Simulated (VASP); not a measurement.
# YF3 (Pnma) in VASP: electric field gradients with r2SCAN

Aim: the electric field gradients of YF3 with r2SCAN.

Everything below comes from runs of VASP 6.6.1. Logs are shortened: lines on timing, memory, paths and dates and some standing lists are left out, and cuts for length are marked.

## 1. The cell of the first run

The structure is orthorhombic, space group Pnma (No. 62). Conventional cell: a = 6.354 Å, b = 6.854 Å, c = 4.395 Å, α = 90.00°, β = 90.00°, γ = 90.00°. Within 3.0 Å of Y (site symmetry m) lie 9 F at 2.29 to 2.53 Å. F (site symmetry m) has 3 Y at 2.29 to 2.53 Å and 10 F at 2.59 to 2.92 Å within 3.0 Å. F (site symmetry 1) has 3 Y at 2.29 to 2.30 Å and 9 F at 2.52 to 2.92 Å within 3.0 Å.

## 2. Electric field gradients, r2SCAN

Input file POSCAR:

```
YF3
1.0
    6.3537000000      0.0000000000      0.0000000000
    0.0000000000      6.8545000000      0.0000000000
    0.0000000000      0.0000000000      4.3953000000
Y F
4 12
Direct
    0.3688924701      0.2500000000      0.0603060347
    0.1311075299      0.7500000000      0.5603060347
    0.8688924701      0.2500000000      0.4396939653
    0.6311075299      0.7500000000      0.9396939653
    0.5231375666      0.2500000000      0.5903037714
    0.9768624334      0.7500000000      0.0903037714
    0.0231375666      0.2500000000      0.9096962286
    0.4768624334      0.7500000000      0.4096962286
    0.1656678612      0.0629349213      0.3778159154
    0.3343321388      0.9370650787      0.8778159154
    0.6656678612      0.4370650787      0.1221840846
    0.8343321388      0.5629349213      0.6221840846
    0.8343321388      0.9370650787      0.6221840846
    0.6656678612      0.0629349213      0.1221840846
    0.3343321388      0.5629349213      0.8778159154
    0.1656678612      0.4370650787      0.3778159154
```

Input file INCAR.step1:

```
SYSTEM = YF3
PREC     = Accurate       ! precision mode
ENCUT    = 520            ! plane-wave cutoff, eV
ISMEAR   = -1             ! smearing method
SIGMA    = 0.02           ! smearing width, eV
LREAL    = Auto         
LASPH    = .True.         ! aspherical terms in the spheres
NELM     = 100            ! most SCF steps
NBANDS   = 78             ! bands
GGA      = PE             ! functional
ALGO     = Normal         ! electronic algorithm
EDIFF    = 1E-4           ! SCF threshold, eV
LWAVE    = .True.         ! write WAVECAR
LCHARG   = .False.        ! write CHGCAR
```

Input file INCAR.step2:

```
SYSTEM = YF3
PREC     = Accurate       ! precision mode
ENCUT    = 520            ! plane-wave cutoff, eV
EDIFF    = 1E-8           ! SCF threshold, eV
ISMEAR   = -1             ! smearing method
SIGMA    = 0.02           ! smearing width, eV
LREAL    = Auto         
LASPH    = .True.         ! aspherical terms in the spheres
NELM     = 100            ! most SCF steps
ALGO     = Normal         ! electronic algorithm
ISIF     = 2              ! what is computed and relaxed
LWAVE    = .False.        ! write WAVECAR
LCHARG   = .False.        ! write CHGCAR
METAGGA  = R2SCAN         ! meta-GGA
LMIXTAU  = .True.       
LEFG     = .True.       
NBANDS   = 78             ! bands
ISTART   = 1
```

Input file KPOINTS:

```
regular mesh
0
Gamma
  3 3 5
  0 0 0
```

Potentials or basis: VASP PAW PBE potentials, release 64 (Y_sv, F).

Started as:

```sh
$ cat potpaw_PBE.64/Y_sv/POTCAR potpaw_PBE.64/F/POTCAR > POTCAR
$ cp INCAR.step1 INCAR
$ mpirun -np 1 vasp_std > vasp.out
$ cp INCAR.step2 INCAR
$ mpirun -np 1 vasp_std > vasp.out
```

OUTCAR:

```text
SYSTEM = YF3
   PREC = Accurate
   ENCUT = 520
   EDIFF = 1E-8
   ISMEAR = -1
   LREAL = Auto
   LASPH = .True.
   NELM = 100
   ISIF = 2
   METAGGA = R2SCAN
   ISTART = 1

 ion  position               nearest neighbor table
   1  0.369  0.250  0.060-   5 2.29   9 2.29  16 2.29   7 2.29  14 2.30  11 2.30  15 2.30  10 2.30
                             5 2.53   3 3.59   3 3.59   4 3.85   4 3.85   3 4.19   3 4.19   2 4.34
   2  0.131  0.750  0.560-   6 2.29  10 2.29  15 2.29   8 2.29  13 2.30  12 2.30   9 2.30  16 2.30
                             6 2.53   4 3.59   4 3.59   3 3.85   3 3.85   4 4.19   4 4.19   1 4.34
   3  0.869  0.250  0.440-   7 2.29  11 2.29  14 2.29   5 2.29   9 2.30  16 2.30  12 2.30  13 2.30
                             7 2.53   1 3.59   1 3.59   2 3.85   2 3.85   1 4.19   1 4.19   4 4.34
   4  0.631  0.750  0.940-   8 2.29  12 2.29  13 2.29   6 2.29  10 2.30  15 2.30  14 2.30  11 2.30
                             8 2.53   2 3.59   2 3.59   1 3.85   1 3.85   2 4.19   2 4.19   3 4.34
   5  0.523  0.250  0.590-   1 2.29   3 2.29   1 2.53
   6  0.977  0.750  0.090-   2 2.29   4 2.29   2 2.53
   7  0.023  0.250  0.910-   3 2.29   1 2.29   3 2.53
   8  0.477  0.750  0.410-   4 2.29   2 2.29   4 2.53
   9  0.166  0.063  0.378-   1 2.29   3 2.30   2 2.30
  10  0.334  0.937  0.878-   2 2.29   4 2.30   1 2.30
  11  0.666  0.437  0.122-   3 2.29   1 2.30   4 2.30
  12  0.834  0.563  0.622-   4 2.29   2 2.30   3 2.30
  13  0.834  0.937  0.622-   4 2.29   2 2.30   3 2.30
  14  0.666  0.063  0.122-   3 2.29   1 2.30   4 2.30
  15  0.334  0.563  0.878-   2 2.29   4 2.30   1 2.30
  16  0.166  0.437  0.378-   1 2.29   3 2.30   2 2.30

  LATTYP: Found a simple orthorhombic cell.
 ALAT       =     4.3953000000
 B/A-ratio  =     1.4455668555
 C/A-ratio  =     1.5595067458

  Lattice vectors:

 A1 = (   0.0000000000,   0.0000000000,   4.3953000000)
 A2 = (   6.3537000000,   0.0000000000,   0.0000000000)
 A3 = (   0.0000000000,   6.8545000000,   0.0000000000)

Analysis of symmetry for initial positions (statically):
=====================================================================
 Subroutine PRICEL returns:
 Original cell was already a primitive cell.

 Routine SETGRP: Setting up the symmetry group for a
 simple orthorhombic supercell.

 Subroutine GETGRP returns: Found  8 space group operations
 (whereof  2 operations were pure point group operations)
 out of a pool of  8 trial point group operations.

The static configuration has the point symmetry S_2 .
[... 1138 lines left out ...]
  --------------------------------------------------------------------------------------
  -------------------------------------------------------------------------------------
  Total        0.3519899      0.3198844     -0.2046181      0.0000000      0.0000000      0.0000000
  in kB        2.9461157      2.6773959     -1.7126302      0.0000000      0.0000000      0.0000000
  external PRESSURE =       1.3036271 kB  Pullay stress =       0.0000000 kB

 VOLUME and BASIS-vectors are now :
 -----------------------------------------------------------------------------
  energy-cutoff  :      520.00
  volume of cell :      191.42
      direct lattice vectors                 reciprocal lattice vectors
     6.353700000  0.000000000  0.000000000     0.157388608  0.000000000  0.000000000
     0.000000000  6.854500000  0.000000000     0.000000000  0.145889562  0.000000000
     0.000000000  0.000000000  4.395300000     0.000000000  0.000000000  0.227515755

 POSITION                                       TOTAL-FORCE (eV/Angst)
 -----------------------------------------------------------------------------------
      2.34383      1.71362      0.26506        -0.007351      0.000000      0.012775
      0.83302      5.14087      2.46271         0.007351      0.000000      0.012775
      5.52068      1.71362      1.93259        -0.007351      0.000000     -0.012775
      4.00987      5.14087      4.13024         0.007351      0.000000     -0.012775
      3.32386      1.71362      2.59456        -0.000576      0.000000     -0.017901
      6.20669      5.14087      0.39691         0.000576      0.000000     -0.017901
[... 8 lines left out ...]
      2.12425      3.85864      3.85826         0.005986      0.004539      0.004237
      1.05260      2.99586      1.66061        -0.005986     -0.004539      0.004237
 -----------------------------------------------------------------------------------
    total drift:                                0.000000     -0.000000     -0.000000

  FREE ENERGIE OF THE ION-ELECTRON SYSTEM (eV)
  ---------------------------------------------------
  free  energy   TOTEN  =      -190.2154720120 eV

  energy  without entropy=     -190.2154720120  energy(sigma->0) =     -190.21547201

 Electric field gradients (V/A^2)
---------------------------------------------------------------------
 ion       V_xx      V_yy      V_zz      V_xy      V_xz      V_yz
---------------------------------------------------------------------
   1     -32.225   -16.249    48.474    -0.000    41.148    -0.000
   2     -32.225   -16.249    48.474    -0.000   -41.148    -0.000
   3     -32.225   -16.249    48.474     0.000   -41.148     0.000
   4     -32.225   -16.249    48.474    -0.000    41.148    -0.000
   5      21.066   -52.755    31.689    -0.000    -8.252    -0.000
   6      21.066   -52.755    31.689     0.000     8.252     0.000
[... 8 lines left out ...]
  15       4.530    24.810   -29.340     5.135    22.542   -25.701
  16       4.530    24.810   -29.340     5.135   -22.542    25.701
---------------------------------------------------------------------

 Electric field gradients after diagonalization (V/A^2)
 (convention: |V_zz| > |V_xx| > |V_yy|)
----------------------------------------------------------------------
 ion       V_xx      V_yy      V_zz     asymmetry (V_yy - V_xx)/ V_zz
----------------------------------------------------------------------
   1     -49.505   -16.249    65.755       0.506
   2     -49.505   -16.249    65.755       0.506
   3     -49.505   -16.249    65.755       0.506
   4     -49.505   -16.249    65.755       0.506
   5      36.191    16.563   -52.755       0.372
   6      36.191    16.563   -52.755       0.372
[... 8 lines left out ...]
  15      35.599    13.714   -49.313       0.444
  16      35.599    13.714   -49.313       0.444
----------------------------------------------------------------------

           NMR quadrupolar parameters

 Cq : quadrupolar parameter    Cq=e*Q*V_zz/h
 eta: asymmetry parameters     (V_yy - V_xx)/ V_zz
 Q  : nuclear electric quadrupole moment in mb (millibarn)
----------------------------------------------------------------------
 ion       Cq(MHz)       eta       Q (mb)
----------------------------------------------------------------------
   1       0.159       0.506       1.000
   2       0.159       0.506       1.000
   3       0.159       0.506       1.000
   4       0.159       0.506       1.000
   5      -0.128       0.372       1.000
   6      -0.128       0.372       1.000
[... 8 lines left out ...]
  15      -0.119       0.444       1.000
  16      -0.119       0.444       1.000
----------------------------------------------------------------------
```

OSZICAR.step1:

```text
N       E                     dE             d eps       ncg     rms          rms(c)
DAV:   1     0.105570047337E+04    0.10557E+04   -0.73690E+04  1872   0.168E+03
DAV:   2    -0.475581553257E+02   -0.11033E+04   -0.10676E+04  2224   0.439E+02
DAV:   3    -0.121462188113E+03   -0.73904E+02   -0.73633E+02  2264   0.109E+02
DAV:   4    -0.126460258366E+03   -0.49981E+01   -0.49928E+01  3088   0.187E+01
DAV:   5    -0.126541821348E+03   -0.81563E-01   -0.81546E-01  2216   0.291E+00    0.579E+01
DAV:   6    -0.113533527962E+03    0.13008E+02   -0.52137E+01  2096   0.282E+01    0.510E+01
DAV:   7    -0.113404110895E+03    0.12942E+00   -0.54801E+00  2872   0.717E+00    0.335E+01
DAV:   8    -0.113413124114E+03   -0.90132E-02   -0.12668E+00  2130   0.517E+00    0.456E+00
DAV:   9    -0.113356929206E+03    0.56195E-01   -0.47686E-01  2232   0.284E+00    0.111E+00
DAV:  10    -0.113358506979E+03   -0.15778E-02   -0.36889E-02  2362   0.870E-01    0.243E-01
DAV:  11    -0.113358861547E+03   -0.35457E-03   -0.26365E-03  2424   0.232E-01    0.252E-01
DAV:  12    -0.113359123314E+03   -0.26177E-03   -0.13060E-03  2106   0.207E-01    0.910E-02
DAV:  13    -0.113359056680E+03    0.66634E-04   -0.32921E-04  1680   0.127E-01
   1 F= -.11335906E+03 E0= -.11335906E+03  d E =-.246772E-12
```

Wall time 19 min (1 thread of Intel Xeon Platinum 8375C at 2.90GHz (Ice Lake), shared host); peak memory 0.38 GiB.

Results:

| Quantity | Value |
| --- | --- |
| Free energy | -190.2155 eV |
| Pressure | 0.1 GPa |
| Largest force | 0.018 eV/Å |
| Band gap on the k mesh | 8.69 eV |
| Largest electric field gradient by atom | Y +65.8; F -52.8, -49.3 (each value once) V/Å² |

Forces on the atoms (eV/Å):
```
Y   -0.007  0.000  0.013
Y    0.007  0.000  0.013
Y   -0.007  0.000 -0.013
Y    0.007  0.000 -0.013
F   -0.001  0.000 -0.018
F    0.001  0.000 -0.018
F   -0.001  0.000  0.018
F    0.001  0.000  0.018
F   -0.006  0.005  0.004
F    0.006 -0.005  0.004
F   -0.006 -0.005 -0.004
F    0.006  0.005 -0.004
F    0.006 -0.005 -0.004
F   -0.006  0.005 -0.004
F    0.006  0.005  0.004
F   -0.006 -0.005  0.004
```

Electric field gradients, principal values (V/Å²):
```csv
atom,least,middle,greatest (by size)
1 Y,-16.249,-49.505,65.755
2 Y,-16.249,-49.505,65.755
3 Y,-16.249,-49.505,65.755
4 Y,-16.249,-49.505,65.755
5 F,16.563,36.191,-52.755
6 F,16.563,36.191,-52.755
7 F,16.563,36.191,-52.755
8 F,16.563,36.191,-52.755
9 F,13.714,35.599,-49.313
10 F,13.714,35.599,-49.313
11 F,13.714,35.599,-49.313
12 F,13.714,35.599,-49.313
13 F,13.714,35.599,-49.313
14 F,13.714,35.599,-49.313
15 F,13.714,35.599,-49.313
16 F,13.714,35.599,-49.313
```

Caveat: without QUAD_EFG the Cq values of the log hold for a quadrupole moment of 1 mb, not for the nuclei; the PAW data sets were made with another functional, which shifts forces and pressure a little; an odd mesh through Γ misses points on the zone boundary, where band edges can lie.
